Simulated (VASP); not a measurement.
# La8In8HO24 (a cell with a defect) in VASP: a series of runs

La8In8HO24 (a cell with a defect) is run at these levels: LDA; tasks: single point.

All numbers are computed with VASP 6.6.1; they aren't measurements. Logs are shortened: lines on timing, memory, paths and dates and some standing lists are left out, and cuts for length are marked.

### Step 1. The cell of the first run

The cell holds a defect, 41 atoms: a = 9.898 Å, b = 8.166 Å, c = 10.039 Å, α = 64.92°, β = 48.36°, γ = 66.72°.

### Step 2. Single point, LDA

Input file INCAR:

```
SYSTEM = La8In8HO24
ALGO = Normal
EDIFF = 1E-6
ENCUT = 520
GGA = CA
ISIF = 2
ISMEAR = 0
LASPH = .True.
LCHARG = .False.
LREAL = Auto
LWAVE = .False.
NBANDS = 194
NELECT = 336.0
NELM = 100
PREC = Accurate
SIGMA = 0.01
```

Input file KPOINTS:

```
Automatic mesh
0
Gamma
  1 1 1
  0.25 0.25 0.25
```

Input file POSCAR:

```
La8In8HO24
1.0
    0.0000000000      8.1255218500      5.6516187200
    5.8948238100      0.0000000000      5.6516187200
    5.8948238100      8.1255218500      0.0000000000
La In O H
8 8 24 1
Direct
    0.1700205240      0.8517759358      0.0837417621
    0.6672185026      0.3549980138      0.5803695523
    0.3539343704      0.1660603684      0.3974236486
    0.8618907277      0.6608001024      0.8892114492
    0.1449898199      0.3355217175      0.1041375638
    0.6469326487      0.8337192521      0.6057560017
    0.3323943841      0.6381684355      0.4189902178
    0.8433527463      0.1418186313      0.9080958699
    0.2511812523      0.2474995929      0.7491169624
    0.7706141132      0.7386770160      0.2487073720
    0.2562663151      0.7474280742      0.7459648216
    0.7522832008      0.2434051637      0.2473570869
    0.0052278405     -0.0015133295      0.4947066960
    0.5036941859      0.4917254060     -0.0012038751
    0.0020099108      0.4965276127      0.4998987759
    0.5024901570      0.0069077948     -0.0201190463
    0.4106253741      0.2168187575      0.8329347549
    0.9181469086      0.7086811659      0.3403301700
    0.2126081793      0.9086771221      0.5383593416
    0.7105321938      0.4092038170      0.0404530490
    0.2964095785      0.5860694504      0.9558490687
    0.7957658449      0.0870930752      0.4543992752
    0.0921759539      0.2916673497      0.6589739554
    0.5876113458      0.8150754582      0.1634180788
    0.0316653960      0.1632844148      0.0308136680
    0.5357547980      0.6655725272      0.5255572210
    0.1704007334      0.5298750983      0.7635499888
    0.6679405282      0.0225435956      0.2639882931
    0.0212173336      0.2823509156      0.4143097705
    0.5274553624      0.7765866060      0.9158658441
    0.2864226623      0.5151623746      0.2781213860
    0.7868923722      0.0132983739      0.7771815709
    0.4738959944      0.3290897032      0.4650524376
    0.9749428709      0.8270474092      0.9644824720
    0.3375227611      0.9674973341      0.7285014476
    0.8357266219      0.4698375653      0.2222908395
    0.4891041850      0.2026340927      0.0825327001
    0.9888671150      0.7126813221      0.5798312696
    0.2254419392      0.9776010007      0.2139492859
    0.7199292509      0.4763239528      0.7184508576
    0.5610580080      0.9332283936      0.1892752152
```

Potentials or basis: VASP PAW LDA potentials, release 64 (La, In_d, O, H).

Run with:

```bash
$ cat potpaw_LDA.64/La/POTCAR potpaw_LDA.64/In_d/POTCAR potpaw_LDA.64/O/POTCAR potpaw_LDA.64/H/POTCAR > POTCAR
$ mpirun -np 1 vasp_std > vasp.out
```

OUTCAR:

```text
SYSTEM = La8In8HO24
   EDIFF = 1E-6
   ENCUT = 520
   GGA = CA
   ISIF = 2
   ISMEAR = 0
   LASPH = .True.
   LREAL = Auto
   NELECT = 336.0
   NELM = 100
   PREC = Accurate

 ion  position               nearest neighbor table
   1  0.170  0.852  0.084-  18 2.33  39 2.37  25 2.39  21 2.45  35 2.62  30 2.64  11 3.31  14 3.31
                            16 3.34   9 3.41  10 3.48  15 3.60  13 3.85
   2  0.667  0.355  0.580-  17 2.33  26 2.36  40 2.39  22 2.45  29 2.62  36 2.64  12 3.31  13 3.32
                            10 3.33  15 3.41  16 3.48   9 3.59  11 3.85
   3  0.354  0.166  0.397-  19 2.36  28 2.40  37 2.40  23 2.41  31 2.58  33 2.59   9 3.26  15 3.26
                            12 3.39  14 3.39  11 3.58  13 3.59
   4  0.862  0.661  0.889-  27 2.35  38 2.35  20 2.35  32 2.60  24 2.62  34 2.62  16 3.38  10 3.38
                            11 3.42  13 3.42  12 3.62  14 3.62   9 3.84  15 3.84
   5  0.145  0.336  0.104-  21 2.35  29 2.36  36 2.37  17 2.44  39 2.64  25 2.65  16 3.28   9 3.30
                            13 3.39  12 3.42  14 3.58  11 3.59  10 3.73
   6  0.647  0.834  0.606-  22 2.35  35 2.36  30 2.37  18 2.45  40 2.63  26 2.66  10 3.27  15 3.31
                            11 3.39  14 3.43  12 3.58  13 3.59  16 3.73
   7  0.332  0.638  0.419-  33 2.37  31 2.37  19 2.45  24 2.49  38 2.54  27 2.54  11 3.29  13 3.29
                             9 3.37  15 3.37  10 3.77  16 3.77
   8  0.843  0.142  0.908-  23 2.33  34 2.39  32 2.40  20 2.48  37 2.61  28 2.62  12 3.29  14 3.29
                            10 3.48  16 3.49   9 3.55  15 3.55
   9  0.251  0.247  0.749-  17 2.13  25 2.13  23 2.14  35 2.15  33 2.15  27 2.16   3 3.26   5 3.30
                             7 3.37   1 3.41   8 3.55   2 3.59   4 3.84  16 3.92
  10  0.771  0.739  0.249-  18 2.09  36 2.11  34 2.12  26 2.14  28 2.16  24 2.26  41 2.33   6 3.27
                             2 3.33   4 3.38   8 3.48   1 3.48   5 3.73   7 3.77  15 3.92
  11  0.256  0.747  0.746-  35 2.14  27 2.15  34 2.16  26 2.16  21 2.16  19 2.16   7 3.29   1 3.31
                             6 3.39   4 3.42   3 3.58   5 3.59   2 3.85
  12  0.752  0.243  0.247-  25 2.14  33 2.15  20 2.15  22 2.15  36 2.17  28 2.17   8 3.29   2 3.31
                             3 3.39   5 3.42   6 3.58   4 3.62
  13  0.005  0.998  0.495-  29 2.14  38 2.15  32 2.16  22 2.16  39 2.16  19 2.16   7 3.29   2 3.32
                             5 3.39   4 3.42   3 3.59   6 3.59   1 3.85
  14  0.504  0.492  0.999-  40 2.14  20 2.15  21 2.15  31 2.15  30 2.17  37 2.17   8 3.29   1 3.31
                             3 3.39   6 3.43   5 3.58   4 3.62
  15  0.002  0.497  0.500-  18 2.13  40 2.13  23 2.14  31 2.15  29 2.15  38 2.16   3 3.26   6 3.31
                             7 3.37   2 3.41   8 3.55   1 3.60   4 3.84  10 3.92
  16  0.502  0.007  0.980-  17 2.09  30 2.11  32 2.12  39 2.14  37 2.16  24 2.27  41 2.32   5 3.28
                             1 3.34   4 3.38   2 3.48   8 3.49   6 3.73   7 3.77   9 3.92
  17  0.411  0.217  0.833-  16 2.09   9 2.13   2 2.33   5 2.44
  18  0.918  0.709  0.340-  10 2.09  15 2.13   1 2.33   6 2.45
  19  0.213  0.909  0.538-  13 2.16  11 2.16   3 2.36   7 2.45
  20  0.711  0.409  0.040-  14 2.15  12 2.15   4 2.35   8 2.48
  21  0.296  0.586  0.956-  14 2.15  11 2.16   5 2.35   1 2.45
  22  0.796  0.087  0.454-  12 2.15  13 2.16   6 2.35   2 2.45
  23  0.092  0.292  0.659-   9 2.14  15 2.14   8 2.33   3 2.41
  24  0.588  0.815  0.163-  41 0.99  10 2.26  16 2.27   7 2.49   4 2.62
  25  0.032  0.163  0.031-   9 2.13  12 2.14   1 2.39   5 2.65
  26  0.536  0.666  0.526-  10 2.14  11 2.16   2 2.36   6 2.66
  27  0.170  0.530  0.764-  11 2.15   9 2.16   4 2.35   7 2.54
  28  0.668  0.023  0.264-  10 2.16  12 2.17   3 2.40   8 2.62
  29  0.021  0.282  0.414-  13 2.14  15 2.15   5 2.36   2 2.62
  30  0.527  0.777  0.916-  16 2.11  14 2.17   6 2.37   1 2.64
[... 8 lines left out ...]
  39  0.225  0.978  0.214-  16 2.14  13 2.16   1 2.37   5 2.64
  40  0.720  0.476  0.718-  15 2.13  14 2.14   2 2.39   6 2.63
  41  0.561  0.933  0.189-  24 0.99  16 2.32  10 2.33

  LATTYP: Found a face centered orthorhombic cell.
 ALAT       =    11.3032374400
 B/A-ratio  =     1.0430328198
 C/A-ratio  =     1.4377335508

  Lattice vectors:

 A1 = (   5.8948238100,   8.1255218500,   0.0000000000)
 A2 = (   0.0000000000,   8.1255218500,   5.6516187200)
 A3 = (   5.8948238100,   0.0000000000,   5.6516187200)

Analysis of symmetry for initial positions (statically):
=====================================================================
 Subroutine PRICEL returns:
 Original cell was already a primitive cell.

 Routine SETGRP: Setting up the symmetry group for a
 face centered orthorhombic supercell.

 Subroutine GETGRP returns: Found  1 space group operations
 (whereof  1 operations were pure point group operations)
 out of a pool of  8 trial point group operations.

The static configuration has the point symmetry C_1 .

Analysis of symmetry for dynamics (positions and initial velocities):
[... 129 lines left out ...]
    -0.084820177  0.061534509  0.088470229     1.000000000  0.000000000  0.000000000
     0.084820177 -0.061534509  0.088470229     0.000000000  1.000000000  0.000000000
     0.084820177  0.061534509 -0.088470229     0.000000000  0.000000000  1.000000000

  Length of vectors
     0.137142042  0.137142042  0.137142042

  Shift w.r.t. Gamma in fractional coordinates (k-lattice)
     0.250000000  0.250000000  0.250000000

 Subroutine IBZKPT returns following result:
 ===========================================

 Found      4 irreducible k-points:

 Following reciprocal coordinates:
            Coordinates               Weight
  0.250000  0.250000  0.250000      2.000000
  0.000000  0.000000 -0.250000      2.000000
 -0.250000  0.000000  0.000000      2.000000
  0.000000 -0.250000  0.000000      2.000000
   k-points           NKPTS =      4   k-points in BZ     NKDIM =      4   number of bands    NBANDS=    194
   number of dos      NEDOS =    301   number of ions     NIONS =     41
   total plane-waves  NPLWV = 409600
   dimension x,y,z NGX =    80 NGY =   64 NGZ =   80
   dimension x,y,z NGXF=   160 NGYF=  128 NGZF=  160
   ions per type =               8   8  24   1
   NGX,Y,Z   is equivalent  to a cutoff of  13.44, 13.03, 13.25 a.u.
   NGXF,Y,Z  is equivalent  to a cutoff of  26.87, 26.06, 26.50 a.u.
 SYSTEM =  La8In8HO24
   PREC   = accura    normal or accurate (medium, high low for compatibility)
   ISTART =      0    job   : 0-new  1-cont  2-samecut
   ICHARG =      2    charge: 1-file 2-atom 10-const
   ISPIN  =      1    spin polarized calculation?
   LNONCOLLINEAR =      F non collinear calculations
   LSORBIT =      F    spin-orbit coupling
   LASPH  =      T    aspherical Exc in radial PAW
   ENCUT  =  520.0 eV  38.22 Ry    6.18 a.u.  18.40 15.18 18.67*2*pi/ulx,y,z
   NELM   =    100;   NELMIN=  2; NELMDL= -5     # of ELM steps
   EDIFF  = 0.1E-05   stopping-criterion for ELM
   LREAL  =      T    real-space projection
   EDIFFG = 0.1E-04   stopping-criterion for IOM
   NSW    =      0    number of steps for IOM
   IBRION =     -1    ionic relax: 0-MD 1-quasi-New 2-CG
   NFREE  =      0    steps in history (QN), initial steepest desc. (CG)
   ISIF   =      2    stress and relaxation
   ISYM   =      2    0-nonsym 1-usesym 2-fastsym
   POTIM  = 0.5000    time-step for ionic-motion
   TEBEG  =    0.0;   TEEND  =   0.0 temperature during run
   PSTRESS=    0.0 pullay stress
   NELECT =     336.0000    total number of electrons
   NUPDOWN=      -1.0000    fix difference up-down
   EMIN   =  10.00;   EMAX   =-10.00  energy-range for DOS
   EFERMI =   0.00;   METHOD = LEGACY
   ISMEAR =     0;   SIGMA  =   0.01  broadening in eV -4-tet -1-fermi 0-gaus
   EFERMI_NEDOS =   21; number of points for ismear=-14 and -15
   IALGO  =     38    algorithm
   IMIX   =      4    mixing-type and parameters
     AMIX     =   0.40;   BMIX     =  1.00
     AMIX_MAG =   1.60;   BMIX_MAG =  1.00
  volume/ion in A,a.u.               =      13.21        89.11
  Fermi-wavevector in a.u.,A,eV,Ry     =   1.396410  2.638832 26.530828  1.949961
  Thomas-Fermi vector in A             =   2.519767
   LORBIT       =      0    0 simple, 1 ext, 2 COOP (PROOUT), +10 PAW based schemes
   GGA     = CA    functional components
   LHFCALC =     F    Hartree Fock is set to
   AEXX    =    0.0000 exact exchange contribution
   IVDW    =     0    specifies the selected vdW correction
   LEPSILON=     F    determine dielectric tensor
   LRPA    =     F    only Hartree local field effects (RPA)
 non-spin polarized calculation
 Gauss-broadening in eV      SIGMA  =   0.01
  energy-cutoff  :      520.00
  volume of cell :      541.41
 maximum number of plane-waves:     14576
 NGX is ok and might be reduce to    80
   NGX = 37   NGY = 31   NGZ = 37

 number of electron     335.9999996 magnetization

 Free energy of the ion-electron system (eV)
  ---------------------------------------------------
  ext. energy  EPLUGINS =         0.00000000
  ---------------------------------------------------
  free energy    TOTEN  =      -323.86789255 eV

  energy without entropy =     -323.86789255  energy(sigma->0) =     -323.86789255

 E-fermi :   6.3866     XC(G=0): -11.6919

 val. band max:        6.3238913632   @ k =   0.0000  -0.2500   0.0000
 cond. band min:       9.7547401959   @ k =   0.0000  -0.2500   0.0000
 fundamental gap:      3.4308488327
 Fermi energy:         6.3866297715

 k-point     1 :       0.2500    0.2500    0.2500
  band No.  band energies     occupation
      1     -23.1690      2.00000
      2     -23.1090      2.00000
      3     -23.0376      2.00000
      4     -23.0107      2.00000
      5     -23.0025      2.00000
      6     -22.9561      2.00000
[... 721 lines left out ...]
    179      11.4288      0.00000
    180      11.4409      0.00000
 [bands above 180 left out]

------------------------ aborting loop because EDIFF is reached ----------------------------------------

  FORCE on cell =-STRESS in cart. coord.  units (eV):
  Direction    XX          YY          ZZ          XY          YZ          ZX
  --------------------------------------------------------------------------------------
  -------------------------------------------------------------------------------------
  Total       -7.9852856     -5.3923122     -8.4247221     -0.1103875      0.0066870     -1.5073437
  in kB      -23.6306731    -15.9573463    -24.9310877     -0.3266671      0.0197888     -4.4606477
  external PRESSURE =     -21.5063690 kB  Pullay stress =       0.0000000 kB

 VOLUME and BASIS-vectors are now :
 -----------------------------------------------------------------------------
  energy-cutoff  :      520.00
  volume of cell :      541.41
      direct lattice vectors                 reciprocal lattice vectors
     0.000000000  8.125521850  5.651618720    -0.084820177  0.061534509  0.088470229
     5.894823810  0.000000000  5.651618720     0.084820177 -0.061534509  0.088470229
     5.894823810  8.125521850  0.000000000     0.084820177  0.061534509 -0.088470229

 POSITION                                       TOTAL-FORCE (eV/Angst)
 -----------------------------------------------------------------------------------
      5.51471      2.06195      5.77480         0.013753      0.017091      0.019475
      5.51383     10.13730      5.77718         0.018498      0.011352      0.015961
      3.32164      6.10518      2.93881         0.011267     -0.001511     -0.020074
      9.13705     14.22862      8.60567         0.000722     -0.002655     -0.023193
      2.59171      2.02429      2.71567        -0.003050      0.012170      0.026059
      8.48545     10.17875      8.36808        -0.006823      0.003662      0.027360
[... 33 lines left out ...]
      7.04299     11.68759      6.76077        -0.005499     -0.045796     -0.044197
      6.61696      6.09685      8.44514         0.148901     -0.005337      0.088750
 -----------------------------------------------------------------------------------
    total drift:                                0.009964     -0.023907     -0.030988

  FREE ENERGIE OF THE ION-ELECTRON SYSTEM (eV)
  ---------------------------------------------------
  free  energy   TOTEN  =      -323.8678925485 eV

  energy  without entropy=     -323.8678925485  energy(sigma->0) =     -323.86789255
```

It took 25 min on 1 thread of Intel Xeon Platinum 8488C (Sapphire Rapids), shared host; peak memory 0.77 GiB.

What came out:

```
Free energy   : -323.8679 eV
Largest force : 0.173 eV/Å
```

Forces in eV/Å, atoms in the order of the input:
```
La   0.014  0.017  0.019
La   0.018  0.011  0.016
La   0.011 -0.002 -0.020
La   0.001 -0.003 -0.023
La  -0.003  0.012  0.026
La  -0.007  0.004  0.027
La  -0.015 -0.009 -0.006
La  -0.015 -0.009 -0.015
In   0.000 -0.002 -0.003
In  -0.018  0.000 -0.008
In   0.003 -0.004  0.002
In   0.000  0.018 -0.008
In  -0.003  0.008 -0.003
In   0.002 -0.016 -0.010
In   0.000 -0.011  0.008
In   0.003  0.010 -0.011
O   -0.010 -0.014 -0.003
O    0.001  0.017 -0.007
O   -0.026  0.007  0.057
O   -0.004  0.004  0.051
O    0.008 -0.004 -0.042
O    0.017 -0.016 -0.047
O    0.011 -0.001  0.013
O   -0.124  0.006 -0.082
O   -0.016  0.057 -0.016
O   -0.017  0.059 -0.011
O    0.005  0.012  0.022
O    0.004  0.010  0.026
O    0.003  0.028  0.016
O   -0.012  0.022 -0.002
O    0.012  0.045  0.040
O   -0.004  0.057  0.048
O    0.019 -0.064  0.019
O    0.008 -0.071  0.013
O    0.003 -0.031 -0.016
O   -0.020 -0.029 -0.045
O    0.002 -0.015 -0.007
O   -0.001 -0.011 -0.015
O    0.006 -0.043 -0.047
O   -0.005 -0.046 -0.044
H    0.149 -0.005  0.089
```

Caveat: the cell carries a net charge on a neutralising background, which shifts energy and pressure; the cell is charged against a uniform background, so pressure and absolute levels hang on convention; spin-orbit coupling is left out, which moves the levels of the heavy elements.

(Part 1 of 2 ends here.)
